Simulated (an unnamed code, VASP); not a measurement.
# HfS2 in two plane-wave programs, part 2 of 2

Aim: how closely do two programs agree when they are given the same cell, functional and k mesh? The cell is taken from a series of runs on this material, whose earlier steps may have relaxed, scaled, displaced or heated it; both programs get it as it stands.

VASP 6.6.1 and the unnamed code.

So far: The structure; VASP: zone-centre phonons, PBE with D3(BJ).

## 3. The unnamed code: zone-centre phonons, PBE with D3(BJ)

Level of this step: the unnamed code beside VASP: Kohn-Sham DFT, plane waves, PBE with D3(BJ) (unnamed code).

The unnamed code runs on its PAW soft_1 files.

The same cell, functional and mesh now go to the unnamed code, which takes its cutoff from its data sets.

File input.yaml:

```yaml
crystal:
  lattice:
    - [3.6777903803, 0.0, 0.0]
    - [-1.8388951901, 3.1850598992, 0.0]
    - [0.0, 0.0, 5.7222692066]
  atoms:
    - { symbol: S, position: [0.6666666667, 0.3333333333, 0.7512405475] }
    - { symbol: S, position: [0.3333333333, 0.6666666667, 0.2487594525] }
    - { symbol: Hf, position: [0.0, 0.0, 0.0] }
kpoints:
  mp_grid: { grid: [12, 12, 8] }
hamiltonian:
  xc: pbe
  dispersion: d3bj
  pseudopotentials: { kind: paw, paw: { folder: soft_1 } }
scf:
  occupations: { method: fixed }
output:
  eigenvalues: true
phonons:
  method: dfpt
  dielectric: true
  rigid_motions: translations
```

Launch:

```sh
$ dft run input.yaml --threads 4 --pin off --max-ram 10240MiB --backend cpu --events-out ev --progress --plain --runs-dir out
```

Numbers of over 12 decimals in the logs are rounded to 6 here.

What it wrote:

```text
Engine: dft, aarch64-unknown-linux-gnu
Pseudopotentials: kind: paw
Pseudopotential: S, paw, valence charge 6, recommended cutoff 420 eV (normal), soft_1/S.paw
Pseudopotential: Hf, paw, valence charge 26, recommended cutoff 420 eV (normal), soft_1/Hf.paw
Functional definition: PBE
  parameter kappa = 0.804
  parameter beta = 0.066725
  exchange = pbe_x(kappa = kappa, mu = beta*pi^2/3)
  correlation = pbe_c(beta = beta)
Crystal: 3 atoms, lattice volume = 67.031 Å³
Basis set: ecut = 420 eV, 1339 PW (Γ), exchange–correlation on 50×50×80 points (8 copies of the dense FFT grid, shifted against one another)
Bands: 23, of which v1, the nominal top of the filled ones, is band 19 counted from 1 (18 counted from 0)
Symmetry: 12 space group operations
k-points: 320 of 1152 (irreducible under 2 space group operations, time reversal used)
Non-local potential: S, projectors of the file, l = 0: 2, l = 1: 2, l = 2: 1
Non-local potential: Hf, projectors of the file, l = 0: 3, l = 1: 2, l = 2: 2, l = 3: 3
PAW form: soft (Blöchl's): semilocal exchange-correlation on the pseudo side does not see the compensation charge
PAW one-centre angular grid: S, 110 points (default); XC on 64 Gauss nodes
PAW one-centre angular grid: Hf, 590 points (default); XC on 64 Gauss nodes
Initial density: superposition of atomic densities (chi_scale 0.1, normalization cell, long waves kept (reshape's long-wave potential 0.06 eV rms))
Initial wavefunctions: pseudopotential atomic-orbital guess
Functional: x = pbe(κ = 0.804, μ = 0.219515), c = pbe(β = 0.066725)
SCF iter   1: F=—  HF=-17533.293460 eV  |F-HF|=—  |Δ(HF+E_count)|=         —  Δρ=5.74e-2  dr2=5.87e0  ethr=3.10e-3  ⟨swp⟩=4.8  Hψ=28906  notcnv=0  defer=563
preconditioner: auto → Resta (q_TF=auto, 2.482 Å⁻¹)  ε∞=5.1  [insulator: Δε(μ)=0.486 eV  Ē_g=12.323 eV  n_scr=22 (ndim 8)  ℏωp=24.8 eV  f_vac=0.019  ε∞_Penn≈5.1]
SCF iter   2: F=—  HF=-17532.151215 eV  |F-HF|=—  |Δ(HF+E_count)|=    1.14e0  Δρ=2.37e-2  dr2=5.97e-1  ethr=3.10e-3  ⟨swp⟩=3.0  Hψ=15890  notcnv=0  defer=553
SCF iter   3: F=—  HF=-17531.999620 eV  |F-HF|=—  |Δ(HF+E_count)|=   1.52e-1  Δρ=1.14e-2  dr2=1.17e-1  ethr=1.57e-3  ⟨swp⟩=2.0  Hψ=12815  notcnv=0  defer=619
SCF iter   4: F=—  HF=-17531.977604 eV  |F-HF|=—  |Δ(HF+E_count)|=   2.20e-2  Δρ=5.42e-3  dr2=1.91e-2  ethr=3.07e-4  ⟨swp⟩=2.0  Hψ=14115  notcnv=0  defer=619
SCF iter   5: F=—  HF=-17531.979667 eV  |F-HF|=—  |Δ(HF+E_count)|=   2.06e-3  Δρ=1.78e-3  dr2=2.32e-3  ethr=5.02e-5  ⟨swp⟩=2.0  Hψ=12721  notcnv=0  defer=635
SCF iter   6: F=—  HF=-17531.980994 eV  |F-HF|=—  |Δ(HF+E_count)|=   1.33e-3  Δρ=4.21e-4  dr2=1.51e-4  ethr=6.09e-6  ⟨swp⟩=2.0  Hψ=12805  notcnv=0  defer=635
SCF iter   7: F=—  HF=-17531.981263 eV  |F-HF|=—  |Δ(HF+E_count)|=   2.68e-4  Δρ=1.20e-4  dr2=1.82e-5  ethr=3.96e-7  ⟨swp⟩=2.0  Hψ=13590  notcnv=0  defer=498
SCF iter   8: F=—  HF=-17531.981298 eV  |F-HF|=—  |Δ(HF+E_count)|=   3.56e-5  Δρ=2.96e-5  dr2=6.48e-7  ethr=4.79e-8  ⟨swp⟩=2.0  Hψ=12162  notcnv=0  defer=315
SCF iter   9: F=—  HF=-17531.981300 eV  |F-HF|=—  |Δ(HF+E_count)|=   1.34e-6  Δρ=8.73e-6  dr2=7.39e-8  ethr=1.70e-9  ⟨swp⟩=2.6  Hψ=15153  notcnv=0  defer=163
SCF iter  10: F=—  HF=-17531.981300 eV  |F-HF|=—  |Δ(HF+E_count)|=   1.71e-7  Δρ=2.81e-6  dr2=9.95e-9  ethr=1.94e-10  ⟨swp⟩=2.0  Hψ=12630  notcnv=0  defer=164
SCF iter  11: F=—  HF=-17531.981300 eV  |F-HF|=—  |Δ(HF+E_count)|=   7.64e-9  Δρ=1.30e-6  dr2=2.24e-9  ethr=2.62e-11  ⟨swp⟩=2.0  Hψ=12160  notcnv=0  defer=165
SCF iter  12: F=-17531.981300 eV  HF=-17531.981300 eV  |F-HF|=1.82e-11  |Δ(HF+E_count)|=  2.66e-10  Δρ=2.96e-7  dr2=9.22e-11  ethr=1.00e-12  ⟨swp⟩=10.5  Hψ=54884  notcnv=0
SCF 1 converged in 12 iterations: F = -17531.981300 eV  dr2 = 9.22e-11
  greatest PAW one-centre occupation: 0.999 electrons in one spin orbital (limit 2), on the Hf atom at site 2 (counted from 0), in its partial waves of l = 0
DFPT response loops at Γ: preconditioner auto → Resta (q_TF=auto, 2.482 Å⁻¹)  ε∞=7.9 (no band partly filled); β = 1.00, the filter's whole step (`scf.mixing.beta` (0.50) is not read by the response loops at its default; to damp them type it under 1.00, their step now; it binds the ground state too); Broyden in place of MSR1
── the response to a field inside a basis, on 12×12×8 k-points: an SCF that follows is theirs, and a resumed run solves both again ──
Bands: 20, of which v1, the nominal top of the filled ones, is band 19 counted from 1 (18 counted from 0)
k-points: 312 of 1152 (irreducible under 4 space group operations)
Initial density: handed on by an earlier stage of this run
Initial wavefunctions: pseudopotential atomic-orbital guess (no wavefunctions were taken with the density)
Eigensolver: Dense (312 Hₖ)
SCF iter   1: F=—  HF=-17531.976835 eV  |F-HF|=—  |Δ(HF+E_count)|=         —  Δρ=1.09e-4  dr2=1.16e-6  ethr=1.00e-1
preconditioner: auto → Resta (q_TF=auto, 2.482 Å⁻¹)  ε∞=7.1  [insulator: Δε(μ)=1.043 eV  Ē_g=10.079 eV  n_scr=22 (ndim 8)  ℏωp=24.8 eV  f_vac=0.052  ε∞_Penn≈7.1]
SCF iter   2: F=—  HF=-17531.976835 eV  |F-HF|=—  |Δ(HF+E_count)|=   8.88e-7  Δρ=7.16e-5  dr2=1.58e-6  ethr=3.06e-9
SCF iter   3: F=—  HF=-17531.976835 eV  |F-HF|=—  |Δ(HF+E_count)|=   1.78e-7  Δρ=3.73e-5  dr2=2.32e-7  ethr=3.06e-9
SCF iter   4: F=-17531.976835 eV  HF=-17531.976835 eV  |F-HF|=2.76e-8  |Δ(HF+E_count)|=   2.14e-7  Δρ=1.41e-5  dr2=4.14e-8  ethr=6.12e-10
SCF 1 converged in 4 iterations: F = -17531.976835 eV  dr2 = 4.14e-8
DFPT response loops at Γ: preconditioner auto → Resta (q_TF=auto, 2.482 Å⁻¹)  ε∞=7.6 (no band partly filled); β = 1.00, the filter's whole step (`scf.mixing.beta` (0.50) is not read by the response loops at its default; to damp them type it under 1.00, their step now; it binds the ground state too); Broyden in place of MSR1
SCF converged after 12 iterations
Free energy (F): -17531.981300 eV
Harris-Foulkes:  -17531.981300 eV  (|F-HF|=1.82e-11)
Internal energy: -17531.981300 eV  (E = F + TS)
E sigma→0 (E₀):  -17531.981300 eV
Fermi energy:    8.697433 eV
--- Per-component energies (eV) ---
  E_band       = -231.719910
  E_kinetic    = 615.358859
  E_local      = -9305.173607  (includes V_loc(G=0)·N_el)
  E_nonlocal   = 129.900362
  E_hartree    = 4412.870468
  E_xc         = -443.662187
  E_vxc        = -419.258607  (∫ρ·V_xc dr)
  E_paw        = -8914.544029  (= ΣΔE_a)
  E_vpaw       = -78.288673  (= ΣTr[D̂ρ^β])
  E_aug_tail   = 0.000077  (compensation charges beyond the density's cutoff)
  E_ewald      = -4025.742728
  E_disp       = -0.988517  (pairwise vdW)
  E_smearing   = -0.000000  (= −TS)
  E_closure    = -0.000000  (closes the sum)
  Σ components = -17531.981300   (vs F -17531.981300, Δ=0.00e0)
--- Band table (eV; the first three rows and the last of 320) ---
  k-point 0: bands = [... 15 lower, 5.6197, 8.3533, 8.3533, 8.6974, 10.4178, 10.4178, 11.1430, 13.7964]
  k-point 1: bands = [... 15 lower, 5.6275, 8.3271, 8.3271, 8.4176, 10.4094, 10.4094, 11.1931, 13.8685]
  k-point 2: bands = [... 15 lower, 5.6466, 7.7717, 8.2646, 8.2646, 10.3885, 10.3885, 11.2604, 14.0517]
  k-point 319: bands = [... 15 lower, 5.7512, 6.1695, 6.7144, 7.2499, 10.9906, 11.2820, 12.3445, 13.8757]
--- Phonons (Γ-DFPT): 4 representative perturbations + reference, on 320 of 1152 k-points (Σ response iterations 16) ---
  k mesh reduced under 2 symmetry operations, with k and −k counted as one. Each operation leaves every solved perturbation unchanged. A smaller set is not considered because the run solves the response to a homogeneous field
  ASR residual: 8.292e-5 → 0.000e0 eV/Å²; symmetrization residual: 6.791e-5 eV/Å²
  pairwise dispersion correction: d3bj (s6 = 1.0, s8 = 0.7875, a1 = 0.4289, a2_bohr = 4.4407), with the weights of each atom's references fixed at the reference crystal's, and the forces and stress that the weights' published response gives there kept as a pressure on the atom's counted neighbours (hamiltonian.dispersion)
  ASR residual per site (eV/Å²): 8.29e-5 8.29e-5 6.52e-5
  Γ frequencies (cm⁻¹): 0.00 0.00 0.00 145.87 145.87 256.02 256.02 289.92 320.19
  ε∞ (high-frequency dielectric tensor):
       10.109566    -0.000000    -0.000000
       -0.000000    10.109566     0.000000
       -0.000000     0.000000     5.381943
  ε⁰ (static dielectric tensor: ions relaxed, cell fixed):
       42.967578    -0.000000    -0.000000
       -0.000000    42.967578     0.000000
       -0.000000     0.000000     6.077962
  ε⁰ − ε∞ (ionic part):
       32.858012    -0.000000    -0.000000
       -0.000000    32.858012     0.000000
       -0.000000     0.000000     0.696019
  softest optical mode at Γ: 145.87 cm⁻¹; the repairs (sum rule, projections) moved no ω² at Γ by more than (2.43 cm⁻¹)²
  Born effective charges Z* (e; rows j = field, columns β = displacement):
    site 0:
        -3.35142    0.00000    0.00000
         0.00000   -3.35142   -0.00000
         0.00000   -0.00000   -0.96948
    site 1:
        -3.35142    0.00000    0.00000
         0.00000   -3.35142   -0.00000
         0.00000   -0.00000   -0.96948
    site 2:
         6.70285   -0.00000   -0.00000
        -0.00000    6.70285    0.00000
        -0.00000    0.00000    1.93896
  Z* charge neutrality: 2.236e-3 e pre-enforcement
  solved inside a basis spanned on kpoints, on 12×12×8 k-points, its susceptibility summed on 16×16×8: ε∞ is read to err by 3.6e-2, Z* by 3.9e-2 e (field_mesh: kpoints solves on kpoints); Z* is corrected for what the basis lacks
  optical modes at Γ without the LO–TO term, one row a degenerate level:
      ω (cm⁻¹)  modes    IR ((D/Å)²/amu)
        145.87      2            43.9455
        256.02      2             0.0000
        289.92      1             1.8387
        320.19      1             0.0000
  optical modes at Γ + LO–TO along q̂ = [1.0000, 0.0000, 0.0000]:
      ω (cm⁻¹)  modes    IR ((D/Å)²/amu)
        145.87      1            21.9728
        256.02      2             0.0000
[...]
optical modes at Γ + LO–TO along q̂ = [0.0000, 1.0000, 0.0000]:
      ω (cm⁻¹)  modes    IR ((D/Å)²/amu)
[...]
256.02      2             0.0000
        289.92      1             1.8387
        300.72      1            21.9728
        320.19      1             0.0000
  optical modes at Γ + LO–TO along q̂ = [0.0000, 0.0000, 1.0000]:
      ω (cm⁻¹)  modes    IR ((D/Å)²/amu)
        145.87      2            43.9455
        256.02      2             0.0000
        308.10      1             1.8387
        320.19      1             0.0000
```

Run time: 2.2 min. Hardware: 4 threads of Arm Neoverse V2, shared host; peak memory 2 GiB.

In the SCF lines HF is the Harris–Foulkes energy and dr2 the Hartree energy of the density residual, in eV; the loop may stop once dr2 is under the threshold and the program's other checks hold. Hψ counts applications of the Hamiltonian.

## 4. Differences

Known differences besides the potentials themselves: fixed occupations in the unnamed code, narrow Gaussian smearing in VASP; the data sets hold 38 valence electrons in the unnamed code (on its PAW soft_1 files) and 22 in VASP; the cutoff is 420 eV in the unnamed code and 500 eV in VASP; the unnamed code takes the dispersion share of the force constants at frozen C6 weights, VASP differentiates the full forces; VASP uses finite displacements, the unnamed code perturbation theory. Total energies have different zeros and are not compared.

The two programs side by side:

| quantity | unnamed code | VASP | difference |
| --- | --- | --- | --- |
| optical mode 1 to 2 (cm⁻¹) | 145.9 | 143.3 | +1.81 % |
| optical mode 3 to 4 (cm⁻¹) | 256.0 | 255.0 | +0.39 % |
| optical mode 5 (cm⁻¹) | 289.9 | 290.1 | -0.06 % |
| optical mode 6 (cm⁻¹) | 320.2 | 320.1 | +0.03 % |

Modes are paired by rising frequency, not by their patterns, so a pair may set unlike modes beside each other; they are those without the splitting of longitudinal modes.

## 5. Outcome

| Quantity | Value |
| --- | --- |
| r.m.s. difference of the optical zone-centre modes, each program's sorted by frequency (zone-centre phonons, PBE with D3(BJ)) | 1.6 cm⁻¹ |
| difference in optical mode 1 to 2 (zone-centre phonons, PBE with D3(BJ)) | +1.8 % |

What this shows: The r.m.s. difference of the optical zone-centre modes, each program's sorted by frequency is 1.6 cm⁻¹ (zone-centre phonons, PBE with D3(BJ)). The data sets hold unlike numbers of valence electrons (38 in the unnamed code and 22 in VASP), so part of the differences may come from the potentials. Among the rows given in per cent, the largest difference of the zone-centre phonons, PBE with D3(BJ) pair is in optical mode 1 to 2, +1.8 %. How closely two codes agree says nothing of how well the functional describes the real material.

[Lines on the potential files, build, host, timing and source positions are cut from VASP's logs without a mark.]

[Logs are printed without paths, hosts, clocks, repeated set-up lines and the standing remarks that a program may print on its own settings, such as how far it seeks lower states.]

[Hosts, paths, dates, database ids (printed as entryN), source tags and the programs' standing remarks are cut or masked in the printed files.]

[VASP runs that did not converge can be left out without a line of their own.]
